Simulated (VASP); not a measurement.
# CsEuCl3 (Pm-3m) in VASP: further runs

CsEuCl3 is run at these levels: PBEsol+U; tasks: single point.

All numbers are computed with VASP 6.6.1; they aren't measurements. Logs are shortened: lines on timing, memory, paths and dates and some standing lists are left out, and cuts for length are marked.

## (1) The cell of the first run

Symmetry: Pm-3m, No. 221, cubic system. Conventional cell: a = 5.633 Å, b = 5.633 Å, c = 5.633 Å, α = 90.00°, β = 90.00°, γ = 90.00°. Within 5.2 Å of Cs (site symmetry m-3m) lie 12 Cl at 3.98 Å and 8 Eu at 4.88 Å. Eu (site symmetry m-3m) has 6 Cl at 2.82 Å within 3.7 Å. Cl (site symmetry 4/mmm) has 2 Eu at 2.82 Å within 3.7 Å.

## (2) Single point, PBEsol+U, collinear spin, ferromagnetic start

Contents of INCAR:

```
SYSTEM = CsEuCl3
ALGO     = Normal         ! electronic algorithm
EDIFF    = 1E-6           ! SCF threshold, eV
ENCUT    = 600            ! plane-wave cutoff, eV
GGA      = PS             ! functional
GGA_COMPAT= .FALSE.      
ISIF     = 2              ! what is computed and relaxed
ISMEAR   = -1             ! smearing method
ISPIN    = 2              ! spin polarisation
LASPH    = .TRUE.         ! aspherical terms in the spheres
LCHARG   = .FALSE.        ! write CHGCAR
LDAU     = .TRUE.         ! DFT+U
LDAUJ    = 0 0 0        
LDAUL    = -1 3 -1        ! shell
LDAUPRINT= 1            
LDAUTYPE = 2            
LDAUU    = 0 1.5 0        ! U, eV
LMAXMIX  = 6              ! l up to which the mixer works
LORBIT   = 11             ! projections on sites
LREAL    = .FALSE.        ! projectors in reciprocal space
LWAVE    = .FALSE.        ! write WAVECAR
MAGMOM   = 0 4.9 0 0 0    ! initial moments
NBANDS   = 36             ! bands
NELM     = 200            ! most SCF steps
PREC     = Accurate       ! precision mode
SIGMA    = 0.1            ! smearing width, eV
```

Contents of KPOINTS:

```
k-points
0
G
  4 4 4
  0 0 0
```

Contents of POSCAR:

```
CsEuCl3
1.0
    5.6331400200      0.0000000000      0.0000000000
    0.0000000000      5.6331400200      0.0000000000
    0.0000000000      0.0000000000      5.6331400200
Cs Eu Cl
1 1 3
Direct
    0.0000000000      0.0000000000      0.0000000000
    0.5000000000      0.5000000000      0.5000000000
    0.5000000000      0.5000000000      0.0000000000
    0.0000000000      0.5000000000      0.5000000000
    0.5000000000      0.0000000000      0.5000000000
```

Potentials or basis: VASP PAW PBE potentials, release 64 (Cs_sv, Eu, Cl).

Started as:

```bash
$ cat potpaw_PBE.64/Cs_sv/POTCAR potpaw_PBE.64/Eu/POTCAR potpaw_PBE.64/Cl/POTCAR > POTCAR
$ mpirun -np 1 vasp_std > vasp.out
```

OUTCAR:

```text
SYSTEM = CsEuCl3
   EDIFF = 1E-6
   ENCUT = 600
   GGA = PS
   ISIF = 2
   ISMEAR = -1
   ISPIN = 2
   LASPH = .TRUE.
   LORBIT = 11
   LREAL = .FALSE.
   NELM = 200
   PREC = Accurate

 ion  position               nearest neighbor table
   1  0.000  0.000  0.000-
   2  0.500  0.500  0.500-   3 2.82   4 2.82   5 2.82   3 2.82   5 2.82   4 2.82
   3  0.500  0.500  0.000-   2 2.82   2 2.82
   4  0.000  0.500  0.500-   2 2.82   2 2.82
   5  0.500  0.000  0.500-   2 2.82   2 2.82

  LATTYP: Found a simple cubic cell.
 ALAT       =     5.6331400200

  Lattice vectors:

 A1 = (   5.6331400200,   0.0000000000,   0.0000000000)
 A2 = (   0.0000000000,   5.6331400200,   0.0000000000)
 A3 = (   0.0000000000,   0.0000000000,   5.6331400200)

Analysis of symmetry for initial positions (statically):
=====================================================================
 Subroutine PRICEL returns:
 Original cell was already a primitive cell.

 Routine SETGRP: Setting up the symmetry group for a
 simple cubic supercell.

 Subroutine GETGRP returns: Found 48 space group operations
 (whereof 48 operations were pure point group operations)
 out of a pool of 48 trial point group operations.

The static configuration has the point symmetry O_h .

Analysis of symmetry for dynamics (positions and initial velocities):
=====================================================================
 Subroutine PRICEL returns:
 Original cell was already a primitive cell.

 Routine SETGRP: Setting up the symmetry group for a
 simple cubic supercell.

 Subroutine GETGRP returns: Found 48 space group operations
 (whereof 48 operations were pure point group operations)
 out of a pool of 48 trial point group operations.

The dynamic configuration has the point symmetry O_h .

Analysis of structural, dynamic, and magnetic symmetry:
=====================================================================
 Subroutine PRICEL returns:
 Original cell was already a primitive cell.

 Routine SETGRP: Setting up the symmetry group for a
 simple cubic supercell.

 Subroutine GETGRP returns: Found 48 space group operations
 (whereof 48 operations were pure point group operations)
 out of a pool of 48 trial point group operations.

The overall configuration has the point symmetry O_h .

 Subroutine INISYM returns: Found 48 space group operations
 (whereof 48 operations are pure point group operations),
 and found     1 'primitive' translations

----------------------------------------------------------------------------------------

                                     Primitive cell

  volume of cell :     178.7523

  direct lattice vectors                    reciprocal lattice vectors
     5.633140020  0.000000000  0.000000000     0.177520885  0.000000000  0.000000000
     0.000000000  5.633140020  0.000000000     0.000000000  0.177520885  0.000000000
     0.000000000  0.000000000  5.633140020     0.000000000  0.000000000  0.177520885

[... 133 lines left out ...]
  0.0000  0.0000  0.0000  0.0000 -0.0000  0.0000 -0.0000
  0.0018  0.0000  0.0026 -0.0000  0.0000 -0.0000  0.0000
 -0.0000  0.0000 -0.0000  0.0049  0.0000 -0.0000 -0.0000
 -0.0000 -0.0000  0.0000  0.0000  0.0026  0.0000 -0.0018
  0.0000  0.0000 -0.0000 -0.0000  0.0000  0.0013  0.0000
  0.0000 -0.0000  0.0000 -0.0000 -0.0018  0.0000  0.0035

 occupancies and eigenvectors

  o =  0.0000  v =  0.0000  0.0000  0.0000  0.0000  0.0000  0.0000  0.0000  0.0000  1.0000 -0.0000  0.0000  0.0000  0.0000  0.0000      0.0000  0.0000  0.0000  0.0000  0.0000  0.0000  0.0000  0.0000  0.0000  0.0000  0.0000  0.0000  0.0000  0.0000
  o =  0.0013  v =  0.0000  0.0000  0.0000  0.0000  0.0000  0.0000  0.0000  0.0002  0.0000 -0.0002 -0.0000  0.0000 -1.0000  0.0000      0.0000  0.0000  0.0000  0.0000  0.0000  0.0000  0.0000  0.0000  0.0000  0.0000  0.0000  0.0000  0.0000  0.0000
  o =  0.0013  v =  0.0000  0.0000  0.0000  0.0000  0.0000  0.0000  0.0000  0.6124 -0.0000 -0.7906 -0.0000  0.0002  0.0003  0.0001      0.0000  0.0000  0.0000  0.0000  0.0000  0.0000  0.0000  0.0000  0.0000  0.0000  0.0000  0.0000  0.0000  0.0000
  o =  0.0013  v =  0.0000  0.0000  0.0000  0.0000  0.0000  0.0000  0.0000 -0.0001  0.0000  0.0002 -0.0000  0.7906  0.0000  0.6124      0.0000  0.0000  0.0000  0.0000  0.0000  0.0000  0.0000  0.0000  0.0000  0.0000  0.0000  0.0000  0.0000  0.0000
  o =  0.0049  v =  0.0000  0.0000  0.0000  0.0000  0.0000  0.0000  0.0000  0.7906  0.0000  0.6124 -0.0000 -0.0000 -0.0000  0.0000      0.0000  0.0000  0.0000  0.0000  0.0000  0.0000  0.0000  0.0000  0.0000  0.0000  0.0000  0.0000  0.0000  0.0000
  o =  0.0049  v =  0.0000  0.0000  0.0000  0.0000  0.0000  0.0000  0.0000 -0.0000 -0.0000 -0.0000  0.0010 -0.6124  0.0000  0.7906      0.0000  0.0000  0.0000  0.0000  0.0000  0.0000  0.0000  0.0000  0.0000  0.0000  0.0000  0.0000  0.0000  0.0000
  o =  0.0049  v =  0.0000  0.0000  0.0000  0.0000  0.0000  0.0000  0.0000  0.0000  0.0000 -0.0000  1.0000  0.0006 -0.0000 -0.0008      0.0000  0.0000  0.0000  0.0000  0.0000  0.0000  0.0000  0.0000  0.0000  0.0000  0.0000  0.0000  0.0000  0.0000
  o =  0.9708  v =  0.0000  0.0000  0.0000  0.0323 -0.6121  0.0000  0.7902  0.0000  0.0000  0.0000  0.0000  0.0000  0.0000  0.0000      0.0000  0.0000  0.0000  0.0000  0.0000  0.0000  0.0000  0.0000  0.0000  0.0000  0.0000  0.0000  0.0000  0.0000
  o =  0.9708  v = -0.7906  0.0000 -0.6124 -0.0000 -0.0000  0.0000  0.0000  0.0000  0.0000  0.0000  0.0000  0.0000  0.0000  0.0000      0.0000  0.0000  0.0000  0.0000  0.0000  0.0000  0.0000  0.0000  0.0000  0.0000  0.0000  0.0000  0.0000  0.0000
  o =  0.9708  v =  0.0000 -0.0000 -0.0000  0.9995  0.0198 -0.0000 -0.0256  0.0000  0.0000  0.0000  0.0000  0.0000  0.0000  0.0000      0.0000  0.0000  0.0000  0.0000  0.0000  0.0000  0.0000  0.0000  0.0000  0.0000  0.0000  0.0000  0.0000  0.0000
  o =  0.9719  v =  0.0000  1.0000 -0.0000  0.0000  0.0000  0.0000 -0.0000  0.0000  0.0000  0.0000  0.0000  0.0000  0.0000  0.0000      0.0000  0.0000  0.0000  0.0000  0.0000  0.0000  0.0000  0.0000  0.0000  0.0000  0.0000  0.0000  0.0000  0.0000
  o =  0.9730  v =  0.0000  0.0000 -0.0000 -0.0000  0.6894 -0.4893  0.5340  0.0000  0.0000  0.0000  0.0000  0.0000  0.0000  0.0000      0.0000  0.0000  0.0000  0.0000  0.0000  0.0000  0.0000  0.0000  0.0000  0.0000  0.0000  0.0000  0.0000  0.0000
  o =  0.9730  v =  0.6124  0.0000 -0.7906 -0.0000 -0.0000  0.0000  0.0000  0.0000  0.0000  0.0000  0.0000  0.0000  0.0000  0.0000      0.0000  0.0000  0.0000  0.0000  0.0000  0.0000  0.0000  0.0000  0.0000  0.0000  0.0000  0.0000  0.0000  0.0000
  o =  0.9730  v =  0.0000  0.0000 -0.0000  0.0000  0.3869  0.8721  0.2997  0.0000  0.0000  0.0000  0.0000  0.0000  0.0000  0.0000      0.0000  0.0000  0.0000  0.0000  0.0000  0.0000  0.0000  0.0000  0.0000  0.0000  0.0000  0.0000  0.0000  0.0000

 number of electron      46.9999994 magnetization       6.9982464

 Free energy of the ion-electron system (eV)
  ---------------------------------------------------
  ext. energy  EPLUGINS =         0.00000000
  ---------------------------------------------------
  free energy    TOTEN  =       -29.55007789 eV

  energy without entropy =      -29.54629705  energy(sigma->0) =      -29.54818747

 E-fermi :   3.3721     XC(G=0):  -7.9351

 val. band max:        2.7262389558   @ k =   0.0000   0.0000   0.0000
 cond. band min:       3.5646277084   @ k =   0.0000   0.0000   0.0000
 fundamental gap:      0.8383887526
 Fermi energy:         3.3721287178

 spin component 1

 k-point     1 :       0.0000    0.0000    0.0000
  band No.  band energies     occupation
      1     -38.4289      1.00000
      2     -20.5304      1.00000
      3     -17.4450      1.00000
      4     -17.4450      1.00000
      5     -17.4450      1.00000
      6     -13.8865      1.00000
[... 369 lines left out ...]
     34       6.4425      0.00000
     35       7.5529      0.00000
 Fermi energy:         3.3721287178

 spin component 2

 k-point     1 :       0.0000    0.0000    0.0000
  band No.  band energies     occupation
      1     -35.3216      1.00000
      2     -20.5296      1.00000
      3     -15.2309      1.00000
      4     -15.2309      1.00000
      5     -15.2309      1.00000
      6     -13.8814      1.00000
[... 369 lines left out ...]
     34       8.6156      0.00000
     35       8.6156      0.00000
 [bands above 35 left out]

------------------------ aborting loop because EDIFF is reached ----------------------------------------

  FORCE on cell =-STRESS in cart. coord.  units (eV):
  Direction    XX          YY          ZZ          XY          YZ          ZX
  --------------------------------------------------------------------------------------
  -------------------------------------------------------------------------------------
  Total       -0.9482753     -0.9482753     -0.9482753     -0.0000000     -0.0000000      0.0000000
  in kB       -8.4995000     -8.4995000     -8.4995000     -0.0000000     -0.0000000      0.0000000
  external PRESSURE =      -8.4995000 kB  Pullay stress =       0.0000000 kB

 VOLUME and BASIS-vectors are now :
 -----------------------------------------------------------------------------
  energy-cutoff  :      600.00
  volume of cell :      178.75
      direct lattice vectors                 reciprocal lattice vectors
     5.633140020  0.000000000  0.000000000     0.177520885  0.000000000  0.000000000
     0.000000000  5.633140020  0.000000000     0.000000000  0.177520885  0.000000000
     0.000000000  0.000000000  5.633140020     0.000000000  0.000000000  0.177520885

 POSITION                                       TOTAL-FORCE (eV/Angst)
 -----------------------------------------------------------------------------------
      0.00000      0.00000      0.00000         0.000000      0.000000      0.000000
      2.81657      2.81657      2.81657         0.000000      0.000000      0.000000
      2.81657      2.81657      0.00000         0.000000      0.000000      0.000000
      0.00000      2.81657      2.81657         0.000000      0.000000      0.000000
      2.81657      0.00000      2.81657         0.000000      0.000000      0.000000
 -----------------------------------------------------------------------------------
    total drift:                                0.000000     -0.000000     -0.000000

  FREE ENERGIE OF THE ION-ELECTRON SYSTEM (eV)
  ---------------------------------------------------
  free  energy   TOTEN  =       -29.5500778898 eV

  energy  without entropy=      -29.5462970517  energy(sigma->0) =      -29.54818747

 total charge

# of ion       s       p       d       f       tot
--------------------------------------------------
    1        1.839   4.699   0.012   0.000   6.550
    2        2.022   5.756   0.237   6.814  14.829
    3        1.581   3.537   0.000   0.000   5.117
    4        1.581   3.537   0.000   0.000   5.117
    5        1.581   3.537   0.000   0.000   5.117
--------------------------------------------------
tot          8.603  21.065   0.249   6.814  36.731

 magnetization (x)

# of ion       s       p       d       f       tot
--------------------------------------------------
    1        0.000   0.000   0.001   0.000   0.001
    2       -0.013  -0.105   0.035   6.778   6.696
    3       -0.001  -0.016   0.000   0.000  -0.018
    4       -0.001  -0.016   0.000   0.000  -0.018
    5       -0.001  -0.016   0.000   0.000  -0.018
--------------------------------------------------
tot         -0.017  -0.153   0.036   6.778   6.644
```

Wall time 2.8 min (1 thread of Intel Xeon 6975P-C (Granite Rapids), shared host); peak memory 0.47 GiB.

What came out:

| Property | Result |
| --- | --- |
| Free energy | -29.5501 eV |
| Pressure | -0.8 GPa |
| Band gap on the k mesh | 0.84 eV |
| Net moment | 7.00 μB per cell |
| Site moments | Cs +0.00; Eu +6.70; Cl -0.02 μB |
| Valence electrons inside the program's atomic spheres | Cs 6.55; Eu 14.83; Cl 5.12 |

Levels at points of the mesh, in eV from the valence-band top:
Spin up:
```csv
k point,band 23,band 24,band 25,band 26,band 27,band 28,band 29,band 30,band 31,band 32
"(0.00, 0.00, 0.00)",-0.10,-0.10,0.00,0.00,0.00,0.84,1.25,1.25,1.25,2.27
"(0.50, 0.00, 0.00)",-0.17,-0.12,-0.11,-0.03,-0.03,1.49,2.51,2.55,2.57,2.57
"(0.50, 0.50, 0.00)",-0.19,-0.16,-0.11,-0.11,-0.10,2.53,2.53,2.82,3.33,3.78
"(0.50, 0.50, 0.50)",-0.20,-0.19,-0.19,-0.19,-0.18,2.69,2.69,2.69,3.08,3.72
```
Spin down:
```
           k point  band 16  band 17  band 18  band 19  band 20  band 21  band 22  band 23  band 24  band 25
(0.00, 0.00, 0.00)    -4.50    -4.50    -4.25    -4.25    -4.25     0.93     1.76     1.76     1.76     2.29
(0.50, 0.00, 0.00)    -4.71    -4.71    -4.61    -4.34    -4.34     2.11     2.51     2.87     3.21     3.23
(0.50, 0.50, 0.00)    -4.80    -4.61    -4.61    -4.60    -4.07     3.09     3.11     3.11     3.64     3.86
(0.50, 0.50, 0.50)    -5.24    -5.24    -4.06    -4.06    -4.06     2.65     2.65     2.65     2.99     4.57
```

Eigenvalues of the final occupation matrices:
| site | spin | trace | eigenvalues |
| --- | --- | --- | --- |
| site 2 f | 1 | 6.80 | 0.97 0.97 0.97 0.97 0.97 0.97 0.97 |
| site 2 f | 2 | 0.02 | 0.00 0.00 0.00 0.00 0.00 0.00 0.00 |

Caveat: the PAW data sets were made with another functional, which shifts forces and pressure a little; spin-orbit coupling is left out, which moves the levels of the heavy elements; a cell with one magnetic atom can't hold antiferromagnetic order, which such compounds often take. The state reached can hang on the start; a lower one may exist.

## (3) Single point, PBEsol+U, collinear spin, ferromagnetic start

Contents of INCAR:

```
SYSTEM = CsEuCl3
ALGO = Normal
EDIFF = 1E-6
ENCUT = 600
GGA = PS
GGA_COMPAT = .FALSE.
ISIF = 2
ISMEAR = -1
ISPIN = 2
LASPH = .TRUE.
LCHARG = .FALSE.
LDAU = .TRUE.
LDAUJ = 0 0 0
LDAUL = -1 3 -1
LDAUPRINT = 1
LDAUTYPE = 2
LDAUU = 0 3 0
LMAXMIX = 6
LORBIT = 11
LREAL = .FALSE.
LWAVE = .FALSE.
MAGMOM = 0 4.9 0 0 0
NBANDS = 36
NELM = 200
PREC = Accurate
SIGMA = 0.1
```

KPOINTS is that of step 2.

POSCAR is that of step 2.

Potentials or basis: VASP PAW PBE potentials, release 64 (Cs_sv, Eu, Cl).

Started as:

```bash
$ cat potpaw_PBE.64/Cs_sv/POTCAR potpaw_PBE.64/Eu/POTCAR potpaw_PBE.64/Cl/POTCAR > POTCAR
$ mpirun -np 1 vasp_std > vasp.out
```

Run time: 2.4 min. Hardware: 1 thread of Intel Xeon 6975P-C (Granite Rapids), shared host; peak memory 0.47 GiB.

It converged, with:

* Free energy: -29.4018 eV
* Pressure: -0.7 GPa
* Band gap on the k mesh: 1.32 eV
* Net moment: 7.00 μB per cell
* Site moments: Cs +0.00; Eu +6.72; Cl -0.02 μB
* Valence electrons inside the program's atomic spheres: Cs 6.55; Eu 14.85; Cl 5.12

Levels at points of the mesh, in eV from the valence-band top:
Spin up:
```
           k point  band 23  band 24  band 25  band 26  band 27  band 28  band 29  band 30  band 31  band 32
(0.00, 0.00, 0.00)    -0.11    -0.11     0.00     0.00     0.00     1.32     1.76     1.76     1.76     2.74
(0.50, 0.00, 0.00)    -0.17    -0.13    -0.12    -0.03    -0.03     2.00     2.98     3.04     3.08     3.08
(0.50, 0.50, 0.00)    -0.20    -0.17    -0.12    -0.12    -0.10     3.05     3.05     3.32     3.83     4.25
(0.50, 0.50, 0.50)    -0.20    -0.20    -0.20    -0.20    -0.19     3.15     3.15     3.15     3.55     4.24
```
Spin down:
```tsv
k point	band 16	band 17	band 18	band 19	band 20	band 21	band 22	band 23	band 24	band 25
(0.00, 0.00, 0.00)	-4.02	-4.02	-3.76	-3.76	-3.76	1.40	2.25	2.25	2.25	2.75
(0.50, 0.00, 0.00)	-4.23	-4.23	-4.14	-3.85	-3.85	2.61	2.98	3.34	3.68	3.73
(0.50, 0.50, 0.00)	-4.32	-4.14	-4.14	-4.11	-3.60	3.57	3.61	3.61	4.11	4.33
(0.50, 0.50, 0.50)	-4.76	-4.76	-3.59	-3.59	-3.59	3.14	3.14	3.14	3.47	5.08
```

Eigenvalues of the final occupation matrices:
```csv
site,spin,trace,eigenvalues
site 2 f,1,6.83,0.97 0.97 0.97 0.97 0.98 0.98 0.98
site 2 f,2,0.02,0.00 0.00 0.00 0.00 0.00 0.00 0.00
```

Caveat: the PAW data sets were made with another functional, which shifts forces and pressure a little; spin-orbit coupling is left out, which moves the levels of the heavy elements; a cell with one magnetic atom can't hold antiferromagnetic order, which such compounds often take.
